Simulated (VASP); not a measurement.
# Li3Pt (Fm-3m) in VASP: a series of runs

Li3Pt is run at these levels: PBEsol+D3(BJ); tasks: single point.

Program: VASP 6.6.1. These are calculated values, not measurements. Logs are shortened: lines on timing, memory, paths and dates and some standing lists are left out, and cuts for length are marked.

### Step 1. The cell of the first run

It takes space group Fm-3m (No. 225, cubic). Conventional cell: a = 6.120 Å, b = 6.120 Å, c = 6.120 Å, α = 90.00°, β = 90.00°, γ = 90.00°. Within 3.5 Å of Li (site symmetry -43m) lie 10 Li at 2.65 to 3.06 Å and 4 Pt at 2.65 Å. Within 3.5 Å of Li (site symmetry m-3m) lie 8 Li at 2.65 Å and 6 Pt at 3.06 Å. Within 3.5 Å of Pt (site symmetry m-3m) lie 14 Li at 2.65 to 3.06 Å.

### Step 2. Single point, PBEsol+D3(BJ)

Contents of INCAR:

```
SYSTEM = Li3Pt
PREC     = Accurate       ! precision mode
ENCUT    = 750            ! plane-wave cutoff, eV
EDIFF    = 1E-6           ! SCF threshold, eV
ISMEAR   = -1             ! smearing method
SIGMA    = 0.1            ! smearing width, eV
LREAL    = .False.        ! projectors in reciprocal space
LASPH    = .True.         ! aspherical terms in the spheres
NELM     = 120            ! most SCF steps
ALGO     = Normal         ! electronic algorithm
ISIF     = 2              ! what is computed and relaxed
LWAVE    = .False.        ! write WAVECAR
LCHARG   = .False.        ! write CHGCAR
GGA      = PS             ! functional
IVDW     = 12             ! dispersion correction
NBANDS   = 18             ! bands
GGA_COMPAT= .False.
```

Contents of KPOINTS:

```
regular mesh
0
Gamma
  7 7 7
  0 0 0
```

Contents of POSCAR:

```
Li3Pt
1.0
    0.0000000000      3.0599477056      3.0599477056
    3.0599477056      0.0000000000      3.0599477056
    3.0599477056      3.0599477056      0.0000000000
Li Pt
3 1
Direct
    0.2500000000      0.2500000000      0.2500000000
    0.7500000000      0.7500000000      0.7500000000
    0.5000000000      0.5000000000      0.5000000000
    0.0000000000      0.0000000000      0.0000000000
```

Potentials or basis: VASP PAW PBE potentials, release 64 (Li_sv, Pt).

Launch:

```
> cat potpaw_PBE.64/Li_sv/POTCAR potpaw_PBE.64/Pt/POTCAR > POTCAR
> mpirun -np 1 vasp_std > vasp.out
```

OUTCAR:

```text
SYSTEM = Li3Pt
   PREC = Accurate
   ENCUT = 750
   EDIFF = 1E-6
   ISMEAR = -1
   LREAL = .False.
   LASPH = .True.
   NELM = 120
   ISIF = 2
   GGA = PS
   IVDW = 12
 IVDW          = 12

 ion  position               nearest neighbor table
   1  0.250  0.250  0.250-   4 2.65   4 2.65   4 2.65   4 2.65
   2  0.750  0.750  0.750-   4 2.65   4 2.65   4 2.65   4 2.65
   3  0.500  0.500  0.500-
   4  0.000  0.000  0.000-   1 2.65   2 2.65   2 2.65   2 2.65   2 2.65   1 2.65   1 2.65   1 2.65

  LATTYP: Found a face centered cubic cell.
 ALAT       =     6.1198954112

  Lattice vectors:

 A1 = (   0.0000000000,   3.0599477056,   3.0599477056)
 A2 = (   3.0599477056,   0.0000000000,   3.0599477056)
 A3 = (   3.0599477056,   3.0599477056,   0.0000000000)

Analysis of symmetry for initial positions (statically):
=====================================================================
 Subroutine PRICEL returns:
 Original cell was already a primitive cell.

 Routine SETGRP: Setting up the symmetry group for a
 face centered cubic supercell.

 Subroutine GETGRP returns: Found 48 space group operations
 (whereof 48 operations were pure point group operations)
 out of a pool of 48 trial point group operations.

The static configuration has the point symmetry O_h .

Analysis of symmetry for dynamics (positions and initial velocities):
=====================================================================
 Subroutine PRICEL returns:
 Original cell was already a primitive cell.

 Routine SETGRP: Setting up the symmetry group for a
 face centered cubic supercell.

 Subroutine GETGRP returns: Found 48 space group operations
 (whereof 48 operations were pure point group operations)
 out of a pool of 48 trial point group operations.

The dynamic configuration has the point symmetry O_h .

 Subroutine INISYM returns: Found 48 space group operations
 (whereof 48 operations are pure point group operations),
 and found     1 'primitive' translations

----------------------------------------------------------------------------------------

                                     Primitive cell

  volume of cell :      57.3023

  direct lattice vectors                    reciprocal lattice vectors
     0.000000000  3.059947706  3.059947706    -0.163401485  0.163401485  0.163401485
     3.059947706  0.000000000  3.059947706     0.163401485 -0.163401485  0.163401485
     3.059947706  3.059947706  0.000000000     0.163401485  0.163401485 -0.163401485

  length of vectors
     4.327419545  4.327419545  4.327419545     0.283019675  0.283019675  0.283019675

  position of ions in fractional coordinates (direct lattice)
     0.250000000  0.250000000  0.250000000
     0.750000000  0.750000000  0.750000000
     0.500000000  0.500000000  0.500000000
     0.000000000  0.000000000  0.000000000

  ion indices of the primitive-cell ions
   primitive index   ion index
                 1           1
                 2           2
                 3           3
                 4           4

----------------------------------------------------------------------------------------

 KPOINTS: regular mesh

Automatic generation of k-mesh.
 Grid dimensions read from file:
 generate k-points for:    7    7    7

 Generating k-lattice:

  Cartesian coordinates                     Fractional coordinates (reciprocal lattice)
    -0.023343069  0.023343069  0.023343069     0.142857143  0.000000000  0.000000000
     0.023343069 -0.023343069  0.023343069     0.000000000  0.142857143  0.000000000
     0.023343069  0.023343069 -0.023343069     0.000000000  0.000000000  0.142857143

  Length of vectors
     0.040431382  0.040431382  0.040431382

  Shift w.r.t. Gamma in fractional coordinates (k-lattice)
     0.000000000  0.000000000  0.000000000

 Subroutine IBZKPT returns following result:
 ===========================================

 Found     20 irreducible k-points:

 Following reciprocal coordinates:
            Coordinates               Weight
  0.000000  0.000000  0.000000      1.000000
  0.142857  0.000000  0.000000      8.000000
  0.285714  0.000000  0.000000      8.000000
  0.428571  0.000000  0.000000      8.000000
  0.142857  0.142857  0.000000      6.000000
  0.285714  0.142857  0.000000     24.000000
[... 12 lines left out ...]
 -0.428571  0.428571  0.142857     24.000000
 -0.285714  0.428571  0.142857     24.000000
   k-points           NKPTS =     20   k-points in BZ     NKDIM =     20   number of bands    NBANDS=     18
   number of dos      NEDOS =    301   number of ions     NIONS =      4
   total plane-waves  NPLWV =  64000
   dimension x,y,z NGX =    40 NGY =   40 NGZ =   40
   dimension x,y,z NGXF=    80 NGYF=   80 NGZF=   80
   ions per type =               3   1
   NGX,Y,Z   is equivalent  to a cutoff of  15.37, 15.37, 15.37 a.u.
   NGXF,Y,Z  is equivalent  to a cutoff of  30.73, 30.73, 30.73 a.u.
 SYSTEM =  Li3Pt
   PREC   = accura    normal or accurate (medium, high low for compatibility)
   ISTART =      0    job   : 0-new  1-cont  2-samecut
   ICHARG =      2    charge: 1-file 2-atom 10-const
   ISPIN  =      1    spin polarized calculation?
   LNONCOLLINEAR =      F non collinear calculations
   LSORBIT =      F    spin-orbit coupling
   LASPH  =      T    aspherical Exc in radial PAW
   ENCUT  =  750.0 eV  55.12 Ry    7.42 a.u.   9.66  9.66  9.66*2*pi/ulx,y,z
   NELM   =    120;   NELMIN=  2; NELMDL= -5     # of ELM steps
   EDIFF  = 0.1E-05   stopping-criterion for ELM
   LREAL  =      F    real-space projection
   EDIFFG = 0.1E-04   stopping-criterion for IOM
   NSW    =      0    number of steps for IOM
   IBRION =     -1    ionic relax: 0-MD 1-quasi-New 2-CG
   NFREE  =      0    steps in history (QN), initial steepest desc. (CG)
   ISIF   =      2    stress and relaxation
   ISYM   =      2    0-nonsym 1-usesym 2-fastsym
   POTIM  = 0.5000    time-step for ionic-motion
   TEBEG  =    0.0;   TEEND  =   0.0 temperature during run
   PSTRESS=    0.0 pullay stress
   NELECT =      19.0000    total number of electrons
   NUPDOWN=      -1.0000    fix difference up-down
   EMIN   =  10.00;   EMAX   =-10.00  energy-range for DOS
   EFERMI =   0.00;   METHOD = LEGACY
   ISMEAR =    -1;   SIGMA  =   0.10  broadening in eV -4-tet -1-fermi 0-gaus
   EFERMI_NEDOS =   21; number of points for ismear=-14 and -15
   IALGO  =     38    algorithm
   IMIX   =      4    mixing-type and parameters
     AMIX     =   0.40;   BMIX     =  1.00
     AMIX_MAG =   1.60;   BMIX_MAG =  1.00
  volume/ion in A,a.u.               =      14.33        96.67
  Fermi-wavevector in a.u.,A,eV,Ry     =   1.133101  2.141251 17.468769  1.283918
  Thomas-Fermi vector in A             =   2.269803
   LORBIT       =      0    0 simple, 1 ext, 2 COOP (PROOUT), +10 PAW based schemes
   GGA     = PS    functional components
   LHFCALC =     F    Hartree Fock is set to
   AEXX    =    0.0000 exact exchange contribution
   IVDW    =    12    specifies the selected vdW correction
   LEPSILON=     F    determine dielectric tensor
   LRPA    =     F    only Hartree local field effects (RPA)
 non-spin polarized calculation
  energy-cutoff  :      750.00
  volume of cell :       57.30
 maximum number of plane-waves:      2698
   NGX = 19   NGY = 19   NGZ = 19

 number of electron      19.0000003 magnetization

 Free energy of the ion-electron system (eV)
  ---------------------------------------------------
  ext. energy  EPLUGINS =         0.00000000
  ---------------------------------------------------
  free energy    TOTEN  =       -14.27490436 eV

  energy without entropy =      -14.23921565  energy(sigma->0) =      -14.25706001

 E-fermi :   3.6208     XC(G=0):  -9.5053

 val. band max:        3.5737743756   @ k =   0.4286   0.4286   0.0000
 cond. band min:       3.7228083063   @ k =  -0.2857   0.4286   0.1429
 fundamental gap:      0.1490339307
 Fermi energy:         3.6207582373

 k-point     1 :       0.0000    0.0000    0.0000
  band No.  band energies     occupation
      1     -41.7128      2.00000
      2     -40.9679      2.00000
      3     -40.9481      2.00000
      4      -1.7939      2.00000
      5       0.9816      2.00000
      6       0.9816      2.00000
[... 10 lines left out ...]
     17      11.4636      0.00000
     18      11.4636      0.00000

 k-point     2 :       0.1429    0.0000    0.0000
  band No.  band energies     occupation
      1     -41.7124      2.00000
      2     -40.9670      2.00000
      3     -40.9492      2.00000
      4      -1.6001      2.00000
      5       0.9903      2.00000
      6       1.0395      2.00000
[... 10 lines left out ...]
     17      11.8277      0.00000
     18      12.2699      0.00000

 k-point     3 :       0.2857    0.0000    0.0000
  band No.  band energies     occupation
      1     -41.7115      2.00000
      2     -40.9645      2.00000
      3     -40.9522      2.00000
      4      -1.0750      2.00000
      5       1.0742      2.00000
      6       1.0742      2.00000
[... 10 lines left out ...]
     17      13.0987      0.00000
     18      13.0987      0.00000

 k-point     4 :       0.4286    0.0000    0.0000
  band No.  band energies     occupation
      1     -41.7108      2.00000
      2     -40.9608      2.00000
      3     -40.9563      2.00000
      4      -0.5168      2.00000
      5       1.0095      2.00000
      6       1.0095      2.00000
[... 10 lines left out ...]
     17      14.9131      0.00000
     18      14.9131      0.00000

 k-point     5 :       0.1429    0.1429    0.0000
  band No.  band energies     occupation
      1     -41.7123      2.00000
      2     -40.9668      2.00000
      3     -40.9495      2.00000
      4      -1.5340      2.00000
      5       0.9907      2.00000
      6       1.0749      2.00000
[... 10 lines left out ...]
     17      13.2650      0.00000
     18      13.2650      0.00000

 k-point     6 :       0.2857    0.1429    0.0000
  band No.  band energies     occupation
      1     -41.7116      2.00000
      2     -40.9650      2.00000
      3     -40.9517      2.00000
      4      -1.1086      2.00000
      5       1.0218      2.00000
      6       1.1205      2.00000
[... 10 lines left out ...]
     17      13.6209      0.00000
     18      14.3936      0.00000

 k-point     7 :       0.4286    0.1429    0.0000
  band No.  band energies     occupation
      1     -41.7108      2.00000
      2     -40.9620      2.00000
      3     -40.9551      2.00000
      4      -0.4941      2.00000
      5       0.9956      2.00000
      6       1.1344      2.00000
[... 10 lines left out ...]
     17      13.9977      0.00000
     18      15.8330      0.00000

 k-point     8 :      -0.4286    0.1429    0.0000
  band No.  band energies     occupation
      1     -41.7106      2.00000
      2     -40.9593      2.00000
      3     -40.9579      2.00000
      4      -0.2390      2.00000
      5       0.9489      2.00000
      6       1.1071      2.00000
[... 10 lines left out ...]
     17      14.5732      0.00000
     18      15.4181      0.00000
[... 145 lines left out ...]
     17      16.5105      0.00000
     18      16.5605      0.00000

 k-point    16 :      -0.4286    0.4286    0.0000
  band No.  band energies     occupation
      1     -41.7101      2.00000
      2     -40.9614      2.00000
      3     -40.9560      2.00000
      4       0.0438      2.00000
      5       1.0619      2.00000
      6       1.6812      2.00000
[... 10 lines left out ...]
     17      15.3568      0.00000
     18      15.4109      0.00000

 k-point    17 :       0.4286    0.2857    0.1429
  band No.  band energies     occupation
      1     -41.7109      2.00000
      2     -40.9631      2.00000
      3     -40.9539      2.00000
      4      -0.6061      2.00000
      5       1.0086      2.00000
      6       1.0633      2.00000
[... 10 lines left out ...]
     17      13.9474      0.00000
     18      15.7471      0.00000

 k-point    18 :      -0.4286    0.2857    0.1429
  band No.  band energies     occupation
      1     -41.7104      2.00000
      2     -40.9603      2.00000
      3     -40.9570      2.00000
      4      -0.0061      2.00000
      5       0.8775      2.00000
      6       1.2336      2.00000
[... 10 lines left out ...]
     17      14.0925      0.00000
     18      15.8295      0.00000

 k-point    19 :      -0.4286    0.4286    0.1429
  band No.  band energies     occupation
      1     -41.7102      2.00000
      2     -40.9611      2.00000
      3     -40.9563      2.00000
      4       0.0912      2.00000
      5       1.0988      2.00000
      6       1.1404      2.00000
[... 10 lines left out ...]
     17      14.7935      0.00000
     18      16.4994      0.00000

 k-point    20 :      -0.2857    0.4286    0.1429
  band No.  band energies     occupation
      1     -41.7101      2.00000
      2     -40.9592      2.00000
      3     -40.9583      2.00000
      4       0.4153      2.00000
      5       0.8714      2.00000
      6       1.3139      2.00000
[... 10 lines left out ...]
     17      14.8632      0.00000
     18      16.0940      0.00000

------------------------ aborting loop because EDIFF is reached ----------------------------------------

 Edisp (eV)   -1.24636

 E8    (eV) :    -0.8202

  FORCE on cell =-STRESS in cart. coord.  units (eV):
  Direction    XX          YY          ZZ          XY          YZ          ZX
  --------------------------------------------------------------------------------------
  -------------------------------------------------------------------------------------
  Total      -2.18480    -2.18480    -2.18480     0.00000     0.00000     0.00000
  in kB     -61.08717   -61.08717   -61.08717     0.00000     0.00000     0.00000
  external pressure =      -61.09 kB  Pullay stress =        0.00 kB

 VOLUME and BASIS-vectors are now :
 -----------------------------------------------------------------------------
  energy-cutoff  :      750.00
  volume of cell :       57.30
      direct lattice vectors                 reciprocal lattice vectors
     0.000000000  3.059947706  3.059947706    -0.163401485  0.163401485  0.163401485
     3.059947706  0.000000000  3.059947706     0.163401485 -0.163401485  0.163401485
     3.059947706  3.059947706  0.000000000     0.163401485  0.163401485 -0.163401485

 POSITION                                       TOTAL-FORCE (eV/Angst)
 -----------------------------------------------------------------------------------
      1.52997      1.52997      1.52997        -0.000000     -0.000000      0.000000
      4.58992      4.58992      4.58992         0.000000      0.000000     -0.000000
      3.05995      3.05995      3.05995         0.000000      0.000000      0.000000
      0.00000      0.00000      0.00000         0.000000      0.000000      0.000000
 -----------------------------------------------------------------------------------
    total drift:                               -0.000000      0.000000      0.000000

  FREE ENERGIE OF THE ION-ELECTRON SYSTEM (eV)
  ---------------------------------------------------
  free  energy   TOTEN  =       -15.5212656389 eV

  energy  without entropy=      -15.4855769368  energy(sigma->0) =      -15.50342129
```

Wall time 33 s (1 thread of Intel Xeon (Emerald Rapids), shared host); peak memory 0.26 GiB.

Results:

```yaml
Free_energy: -15.5213 eV
Pressure: -6.1 GPa
Band_gap_on_the_k_mesh: zero (an odd number of electrons rules out a gap without spin polarisation)
Dispersion_energy_per_atom: -0.312 eV
```

Caveat: three body term missing; the cell stands under tension; the PAW data sets were made with another functional, which shifts forces and pressure a little; spin-orbit coupling is left out, which moves the levels of the heavy elements.

### Step 3. Single point, PBEsol+D3(BJ)

This run uses another cell than the first one, of 14.69 Å³/atom.

Contents of INCAR:

```
SYSTEM = Li3Pt
PREC = Accurate ; ENCUT = 750
EDIFF = 1E-6 ; ISMEAR = -1
SIGMA = 0.1 ; LREAL = .FALSE.
LASPH = .TRUE. ; NELM = 120
ALGO = Normal ; ISIF = 2
LWAVE = .FALSE. ; LCHARG = .FALSE.
GGA = PS ; IVDW = 12
NBANDS = 18 ; GGA_COMPAT = .FALSE.
```

Contents of KPOINTS:

```
Automatic mesh
0
G
  7 7 7
  0 0 0
```

Contents of POSCAR:

```
Li3Pt
1.0
    0.0000000000      3.0855551531      3.0855551531
    3.0855551531      0.0000000000      3.0855551531
    3.0855551531      3.0855551531      0.0000000000
Li Pt
3 1
Direct
    0.2500000000      0.2500000000      0.2500000000
    0.7500000000      0.7500000000      0.7500000000
    0.5000000000      0.5000000000      0.5000000000
    0.0000000000      0.0000000000      0.0000000000
```

Potentials or basis: VASP PAW PBE potentials, release 64 (Li_sv, Pt).

Launch:

```
> cat potpaw_PBE.64/Li_sv/POTCAR potpaw_PBE.64/Pt/POTCAR > POTCAR
> mpirun -np 1 vasp_std > vasp.out
```

It took 31 s on 1 thread of Intel Xeon 8481C, shared host; peak memory 0.26 GiB.

It converged, with:

```
Free energy                : -15.4639 eV
Pressure                   : -6.9 GPa
Band gap on the k mesh     : zero (an odd number of electrons rules out a gap without spin polarisation)
Dispersion energy per atom : -0.304 eV
```

Levels at points of the mesh, in eV from the Fermi level:
```tsv
k point	band 7	band 8	band 9	band 10	band 11	band 12
(0.00, 0.00, 0.00)	-2.57	-1.96	-1.96	4.76	4.76	4.76
```

Caveat: three body term missing; the cell stands under tension; the PAW data sets were made with another functional, which shifts forces and pressure a little; spin-orbit coupling is left out, which moves the levels of the heavy elements.

(Continued in part 2 of 3.)

The gap in the log of VASP goes by the Fermi energy; the results here count the filled bands.